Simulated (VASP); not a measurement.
# NaMgCu2O3 (Pm) in VASP: reference runs, part 2 of 2

VASP 6.6.1. Earlier steps stand in the parts before.

**3. Single point, PBE (atoms moved at random, drawn with an rms of 0.05 Å)**

INCAR reads:

```
PREC = Accurate ; ENCUT = 520
EDIFF = 1E-7 ; ISMEAR = -1
SIGMA = 0.05 ; LREAL = F
LASPH = T ; NELM = 80
ALGO = Normal ; ISIF = 2
LWAVE = F ; LCHARG = F
GGA = PE ; NBANDS = 34
```

KPOINTS reads:

```
Automatic mesh
0
Gamma
  6 9 5
```

POSCAR reads:

```
NaMgCu2O3
1.0
    5.3350994985      0.0000000000      0.0000000000
    0.0000000000      2.9983024700      0.0000000000
   -2.3669655579      0.0000000000      5.2517378773
Cu Mg Na O
2 1 1 3
Direct
    0.3969910000     -0.0119490000      0.8003790000
    0.6668040000     -0.0189080000      0.3076230000
    0.0976560000      0.4975120000      0.2569740000
    0.9222620000      0.5001520000      0.7704670000
    0.7802160000     -0.0051990000      0.0035290000
    0.0684800000      0.0066790000      0.5154730000
    0.2998030000      0.0023930000      0.1523630000
```

Potentials or basis: VASP PAW PBE potentials, release 64 (Cu, Mg, Na_pv, O).

Started as:

```sh
$ cat potpaw_PBE.64/Cu/POTCAR potpaw_PBE.64/Mg/POTCAR potpaw_PBE.64/Na_pv/POTCAR potpaw_PBE.64/O/POTCAR > POTCAR
$ mpirun -np 1 vasp_std > vasp.out
```

OUTCAR:

```text
PREC = Accurate
   ENCUT = 520
   EDIFF = 1E-7
   ISMEAR = -1
   LREAL = F
   LASPH = T
   NELM = 80
   ISIF = 2
   GGA = PE

 ion  position               nearest neighbor table
   1  0.397  0.988  0.800-   6 1.85   5 1.89   7 2.29   2 2.67   3 3.23
   2  0.667  0.981  0.308-   7 1.79   6 1.98   5 2.08   1 2.67   3 2.83   3 2.88
   3  0.098  0.498  0.257-   7 2.06   7 2.09   6 2.14   6 2.18   5 2.28   5 2.29   4 2.56   2 2.83
                             2 2.88   1 3.23
   4  0.922  0.500  0.770-   5 2.33   5 2.35   3 2.56
[... 1102 lines left out ...]
  -------------------------------------------------------------------------------------
  Total        0.4872808      0.1047933      0.8419563     -0.1914048     -0.0568304      0.0521485
  in kB        9.2932777      1.9985862     16.0575433     -3.6504169     -1.0838520      0.9945614
  external PRESSURE =       9.1164691 kB  Pullay stress =       0.0000000 kB

 VOLUME and BASIS-vectors are now :
 -----------------------------------------------------------------------------
  energy-cutoff  :      520.00
  volume of cell :       84.01
      direct lattice vectors                 reciprocal lattice vectors
     5.335099498  0.000000000  0.000000000     0.187437929  0.000000000  0.084478535
     0.000000000  2.998302470  0.000000000     0.000000000  0.333522055  0.000000000
    -2.366965558  0.000000000  5.251737877     0.000000000  0.000000000  0.190413159

 POSITION                                       TOTAL-FORCE (eV/Angst)
 -----------------------------------------------------------------------------------
      0.22352      2.96248      4.20338         0.936258      0.100895      0.695781
      2.82933      2.94161      1.61556         0.787073      0.215204      0.133455
     -0.08724      1.49169      1.34956        -0.134288      0.060943      0.370058
      3.09669      1.49961      4.04629         0.027124     -0.051200     -0.285826
      4.15418      2.98271      0.01853        -0.497951     -0.058179      0.097933
     -0.85476      0.02003      2.70713        -0.707852     -0.140392     -0.587181
      1.23884      0.00717      0.80017        -0.410364     -0.127272     -0.424220
 -----------------------------------------------------------------------------------
    total drift:                                0.000692     -0.000738      0.001447

  FREE ENERGIE OF THE ION-ELECTRON SYSTEM (eV)
  ---------------------------------------------------
  free  energy   TOTEN  =       -33.0193148141 eV

  energy  without entropy=      -32.9865866674  energy(sigma->0) =      -33.00295074
```

OSZICAR:

```text
N       E                     dE             d eps       ncg     rms          rms(c)
DAV:   1     0.540209228915E+03    0.54021E+03   -0.22327E+04  9266   0.192E+03
DAV:   2     0.498946501052E+02   -0.49031E+03   -0.45208E+03  9482   0.461E+02
DAV:   3    -0.380593999824E+02   -0.87954E+02   -0.83196E+02 12018   0.201E+02
DAV:   4    -0.429572382522E+02   -0.48978E+01   -0.48306E+01 12950   0.501E+01
DAV:   5    -0.430527319967E+02   -0.95494E-01   -0.95332E-01 11960   0.729E+00    0.220E+01
DAV:   6    -0.398524525376E+02    0.32003E+01   -0.75163E+01 14054   0.163E+02    0.175E+01
DAV:   7    -0.329609058744E+02    0.68915E+01   -0.21786E+01 12166   0.115E+02    0.398E+00
DAV:   8    -0.330826258239E+02   -0.12172E+00   -0.34554E+00 12836   0.133E+01    0.221E+00
DAV:   9    -0.330378343113E+02    0.44792E-01   -0.20327E-01 15088   0.114E+01    0.144E+00
DAV:  10    -0.330356540709E+02    0.21802E-02   -0.97822E-02 12774   0.166E+01    0.132E+00
DAV:  11    -0.330196513096E+02    0.16003E-01   -0.34603E-02 14748   0.908E+00    0.265E-01
DAV:  12    -0.330190548341E+02    0.59648E-03   -0.77072E-03 13910   0.106E+00    0.118E-01
DAV:  13    -0.330192750662E+02   -0.22023E-03   -0.19559E-03 14424   0.740E-01    0.728E-02
DAV:  14    -0.330193195659E+02   -0.44500E-04   -0.32046E-04 12666   0.277E-01    0.455E-02
DAV:  15    -0.330193140659E+02    0.55000E-05   -0.14598E-04 14640   0.205E-01    0.116E-02
DAV:  16    -0.330193149266E+02   -0.86065E-06   -0.15527E-05 14272   0.609E-02    0.719E-03
DAV:  17    -0.330193148720E+02    0.54581E-07   -0.27482E-06 13858   0.175E-02    0.393E-03
DAV:  18    -0.330193148141E+02    0.57894E-07   -0.86193E-07 13670   0.165E-02
   1 F= -.33019315E+02 E0= -.33002951E+02  d E =-.327281E-01
```

Run time: 3.9 min. Hardware: 1 thread of Intel Xeon 6975P-C (Granite Rapids), shared host; peak memory 0.47 GiB.

What came out:

| Item | Value |
| --- | --- |
| Free energy | -33.0193 eV |
| Pressure | 0.9 GPa |
| Largest force | 1.171 eV/Å |
| Band gap on the k mesh | none (metal or under the smearing width) |

Forces on the atoms (eV/Å):
```
Cu   0.936  0.101  0.696
Cu   0.787  0.215  0.133
Mg  -0.134  0.061  0.370
Na   0.027 -0.051 -0.286
O   -0.498 -0.058  0.098
O   -0.708 -0.140 -0.587
O   -0.410 -0.127 -0.424
```

Stress tensor (GPa, compression positive):
```
 0.93 -0.37  0.10
-0.37  0.20 -0.11
 0.10 -0.11  1.61
```

Caveat: an odd number of electrons without spin polarisation forces a metal; a magnetic or distorted state may lie lower; the run has no spin polarisation; semilocal functionals often make such compounds metallic where correlation or magnetic order opens a gap, which also shifts bond lengths.
